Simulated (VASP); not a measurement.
Set up this calculation in VASP 6.6.1, as the native input.

- Task: single point
- Functional: HSE06
- Potentials or basis: VASP PAW PBE potentials, release 64 (B, Si, C)
- Cutoff: 400 eV
- k mesh: 1 × 1 × 1
- Occupations: gaussian, width 0.01 eV
- Spin: no spin polarisation
- Grid for exact exchange (PRECFOCK): Fast
- Screening parameter: 0.2 1/A
- Further INCAR settings: PREC = Normal; LREAL = Auto; ALGO = Normal; EDIFF = 1e-06; NELECT = 224.0

The system is Si27BC28 (a cell with a defect).

```
B Si C
1.0
     1.54659    8.03635    0.00000
    -7.73298   -2.67878    0.00000
     0.00000    0.00000   10.12658
B Si C
1 27 28
Direct
  0.33355 0.66675 0.93812
  0.19131 0.24312 0.93832
  0.61478 0.52494 0.93829
  0.05223 0.80903 0.93834
  0.47532 0.08976 0.93824
  0.91056 0.38557 0.93831
  0.75719 0.94817 0.93835
  0.52341 0.90412 0.43772
  0.38072 0.47655 0.43775
  0.80779 0.76173 0.43754
  0.23821 0.04607 0.43751
  0.66663 0.33329 0.43758
  0.09588 0.61926 0.43768
  0.95395 0.19212 0.43750
  0.28657 0.85372 0.69193
  0.14622 0.43278 0.69184
  0.56718 0.71338 0.69198
  0.99994 0.99992 0.68849
  0.42837 0.28522 0.68845
  0.85684 0.57157 0.68848
  0.71469 0.14303 0.68845
  0.28670 0.85476 0.18303
  0.14550 0.43186 0.18298
  0.56833 0.71355 0.18307
  0.00013 0.00003 0.18687
  0.42808 0.28497 0.18726
  0.85712 0.57212 0.18725
  0.71523 0.14309 0.18726
  0.33328 0.66659 0.76199
  0.19051 0.23796 0.74981
  0.61861 0.52332 0.74982
  0.04746 0.80942 0.74982
  0.47659 0.09519 0.74976
  0.90478 0.38132 0.74980
  0.76199 0.95248 0.74986
  0.52411 0.90485 0.24967
  0.38094 0.47608 0.24964
  0.80753 0.76186 0.24870
  0.23829 0.04564 0.24869
  0.66681 0.33337 0.24968
  0.09539 0.61924 0.24963
  0.95457 0.19259 0.24866
  0.28600 0.85621 0.50213
  0.14376 0.42974 0.50207
  0.57019 0.71396 0.50216
  0.99992 0.99993 0.50002
  0.42826 0.28527 0.50023
  0.85701 0.57172 0.50021
  0.71471 0.14292 0.50021
  0.28959 0.84486 0.99586
  0.15547 0.44464 0.99587
  0.55571 0.71080 0.99586
  0.00025 0.00008 0.99976
  0.42774 0.28287 0.00021
  0.85551 0.57263 0.00017
  0.71744 0.14483 0.00018
```

These files were run (other wordings do the same):

POSCAR

```
Si27BC28                                
1.0
    1.5465940000      8.0363460000      0.0000000000
   -7.7329770000     -2.6787820000      0.0000000000
    0.0000000000      0.0000000000     10.1265810000
  B               Si              C             
     1    27    28
Direct
     0.3335532804190400    0.6667457652823676    0.9381220252168745
     0.1913128839436662    0.2431225042166701    0.9383236076093218
     0.6147783216327101    0.5249437476879206    0.9382932295875792
     0.0522335801215476    0.8090343223774573    0.9383443343334336
     0.4753226857205150    0.0897585015272641    0.9382432668287127
     0.9105591988786017    0.3855654775004084    0.9383069147747739
     0.7571863418469191    0.9481671419138991    0.9383540425538591
     0.5234075170617117    0.9041182608697347    0.4377248866665509
     0.3807221693120486    0.4765461800662817    0.4377488108470928
     0.8077850968652028    0.7617295337908491    0.4375397662320617
     0.2382121471537635    0.0460700438913034    0.4375122938121427
     0.6666287898409254    0.3332857309492137    0.4375792078845865
     0.0958840154603215    0.6192587379192384    0.4376847044259863
     0.9539454209095504    0.1921164029978305    0.4374957029095845
     0.2865682368940554    0.8537206875589992    0.6919273429928166
     0.1462156098455112    0.4327789533806756    0.6918412081672403
     0.5671827045189709    0.7133830375306718    0.6919785201744241
     0.9999418126982245    0.9999214736706373    0.6884881408134903
     0.4283721032561025    0.2852184049755128    0.6884482167960220
     0.8568354561023357    0.5715725029483103    0.6884788664694922
     0.7146885115729600    0.1430253130424902    0.6884536001158219
     0.2867036663571872    0.8547630845729501    0.1830309842093668
     0.1455048035593592    0.4318613757891916    0.1829832663670750
     0.5683344449668776    0.7135543989809036    0.1830720393369319
     0.0001342786007752    0.0000328320966862    0.1868690180683514
     0.4280799660648060    0.2849722186251056    0.1872581877254156
     0.8571241661854951    0.5721212892962627    0.1872458812298742
     0.7152290277603803    0.1430904217822238    0.1872568321897521
     0.3332829214438118    0.6665920107412242    0.7619893968777933
     0.1905057910317696    0.2379610890686467    0.7498127759006473
     0.6186147831014642    0.5233227143014526    0.7498210125612907
     0.0474587394299043    0.8094218059552032    0.7498154707259649
     0.4765912183675398    0.0951873233230729    0.7497606960343371
     0.9047772182056406    0.3813181048808987    0.7498041929103865
     0.7619900073549981    0.9524798915107530    0.7498618967500924
     0.5241129093084136    0.9048469084283163    0.2496737289460812
     0.3809364405402672    0.4760758711208771    0.2496393291539279
     0.8075319669925601    0.7618600759873020    0.2487039363911060
     0.2382941240959125    0.0456350330104924    0.2486855624812465
     0.6668066120149029    0.3333742579167207    0.2496766068774506
     0.0953903632005875    0.6192355420692489    0.2496302634786940
     0.9545684188898995    0.1925890884337216    0.2486576510944279
     0.2860044375715257    0.8562129528400829    0.5021305562014198
     0.1437564215414171    0.4297429492505322    0.5020705796914454
     0.5701936477683808    0.7139615008666418    0.5021640686983621
     0.9999245896568777    0.9999275123127680    0.5000208525409382
     0.4282615997868229    0.2852725634554511    0.5002344165137675
     0.8570089947884492    0.5717191451348317    0.5002090909236924
     0.7147088856370061    0.1429235373828139    0.5002109208415387
     0.2895923155581844    0.8448634148224823    0.9958587811688455
     0.1554702206844163    0.4446415982370946    0.9958728807318810
     0.5557069529016622    0.7107984606958025    0.9958630094557638
     0.0002458547680125    0.0000837822235481    0.9997616662822651
     0.4277408090219390    0.2828700511117744    0.0002142121767070
     0.8555125799365300    0.5726284500310808    0.0001695882681992
     0.7174418088515293    0.1448300496461132    0.0001827079830383
```

INCAR.step1

```
SYSTEM = Si27BC28
ALGO = Normal
EDIFF = 1E-5
ENCUT = 400
GGA = PE
ICORELEVEL = 1
ISIF = 2
ISMEAR = 0
LASPH = .True.
LCHARG = .False.
LREAL = Auto
LWAVE = .True.
NELECT = 224.0
NELM = 80
PREC = Normal
SIGMA = 0.01
```

INCAR.step2

```
SYSTEM = Si27BC28
ALGO = Normal
EDIFF = 1E-6
ENCUT = 400
GGA = PE
HFSCREEN = 0.2
ICORELEVEL = 1
ISIF = 2
ISMEAR = 0
ISTART = 1
LASPH = .True.
LCHARG = .False.
LHFCALC = .True.
LREAL = Auto
LWAVE = .False.
NELECT = 224.0
NELM = 80
PREC = Normal
PRECFOCK = Fast
SIGMA = 0.01
```

KPOINTS

```
k-points
0
Gamma
  1 1 1
  0 0 0
```

Potentials or basis: VASP PAW PBE potentials, release 64 (B, Si, C).

Command:

```console
$ cat potpaw_PBE.64/B/POTCAR potpaw_PBE.64/Si/POTCAR potpaw_PBE.64/C/POTCAR > POTCAR
$ cp INCAR.step1 INCAR
$ mpirun -np 8 vasp_gam > vasp.out
$ cp INCAR.step2 INCAR
$ mpirun -np 8 vasp_gam > vasp.out
```

It gave:

```yaml
Largest_force: 0.205 eV/Å
Band_gap_on_the_k_mesh: 4.44 eV, direct
```

Caveat: the cell is charged against a uniform background, so pressure and absolute levels hang on convention; the PAW data sets were made with another functional, which shifts forces and pressure a little.

Wall time 85 s on 8 MPI ranks on AMD EPYC 7R43 64-Core Processor (Zen 3), with other jobs on the host, peak memory 0.34 GiB a rank.
